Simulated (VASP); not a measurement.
KCaF3: single point with LDA

KCaF3:

```
CELL_PARAMETERS angstrom
4.48173 0.00000 0.00000
0.00000 4.48173 0.00000
0.00000 0.00000 4.48173
ATOMIC_POSITIONS crystal
K 0.50000 0.50000 0.50000
Ca 0.00000 0.00000 0.00000
F 0.98712 0.48712 0.98712
F 0.98712 0.98712 0.48712
F 0.48712 0.98712 0.98712
```

The cell comes from a database or a generator and needn't be the stable form of this composition.

The cell isn't the ideal one: all F atoms moved -0.100 Å, as atom 3 along Cartesian [1 1 1].

* Program: VASP 6.6.1
* Task: single point
* Functional: LDA
* Potentials or basis: VASP PAW LDA potentials, release 64 (K_sv, Ca_sv, F)
* Cutoff: 520 eV
* k mesh: 6 × 6 × 6
* Occupations: gaussian, width 0.05 eV
* Spin: no spin polarisation
* Dipole correction: no
* Further INCAR settings: ALGO = Normal; EDIFF = 1e-06; NBANDS = 28

The pressure is -4.9 GPa, the largest force is 0.674 eV/Å and the band gap on the k mesh is 5.79 eV, indirect (least direct gap 5.97 eV).

Forces on the atoms (eV/Å):
```
K    0.056  0.056  0.056
Ca  -0.389 -0.389 -0.389
F    0.002  0.330  0.002
F    0.002  0.002  0.330
F    0.330  0.002  0.002
```

Stress tensor (GPa, compression positive):
```
-4.86 -0.05 -0.05
-0.05 -4.86 -0.05
-0.05 -0.05 -4.86
```

Levels at points of the mesh, in eV from the valence-band top:
| k point | band 16 | band 17 | band 18 | band 19 | band 20 | band 21 | band 22 | band 23 | band 24 | band 25 |
| --- | --- | --- | --- | --- | --- | --- | --- | --- | --- | --- |
| (0.00, 0.00, 0.00) | -0.40 | -0.39 | -0.18 | -0.18 | -0.18 | 5.79 | 8.73 | 8.73 | 8.73 | 8.88 |
| (0.50, 0.00, 0.00) | -0.64 | -0.63 | -0.52 | -0.25 | -0.25 | 7.89 | 8.50 | 9.11 | 9.51 | 9.52 |
| (0.50, 0.50, 0.00) | -0.70 | -0.58 | -0.58 | -0.47 | -0.01 | 8.91 | 9.23 | 9.30 | 9.31 | 10.19 |
| (0.50, 0.50, 0.50) | -1.30 | -1.29 | 0.00 | 0.00 | 0.00 | 9.45 | 9.48 | 9.48 | 9.82 | 9.88 |

Wall time 49 s on 1 thread of Intel(R) Xeon(R) Platinum 8259CL CPU @ 2.50GHz (Skylake/Cascade Lake), on a shared host, peak memory 0.22 GiB.

A k mesh can miss the band edges.
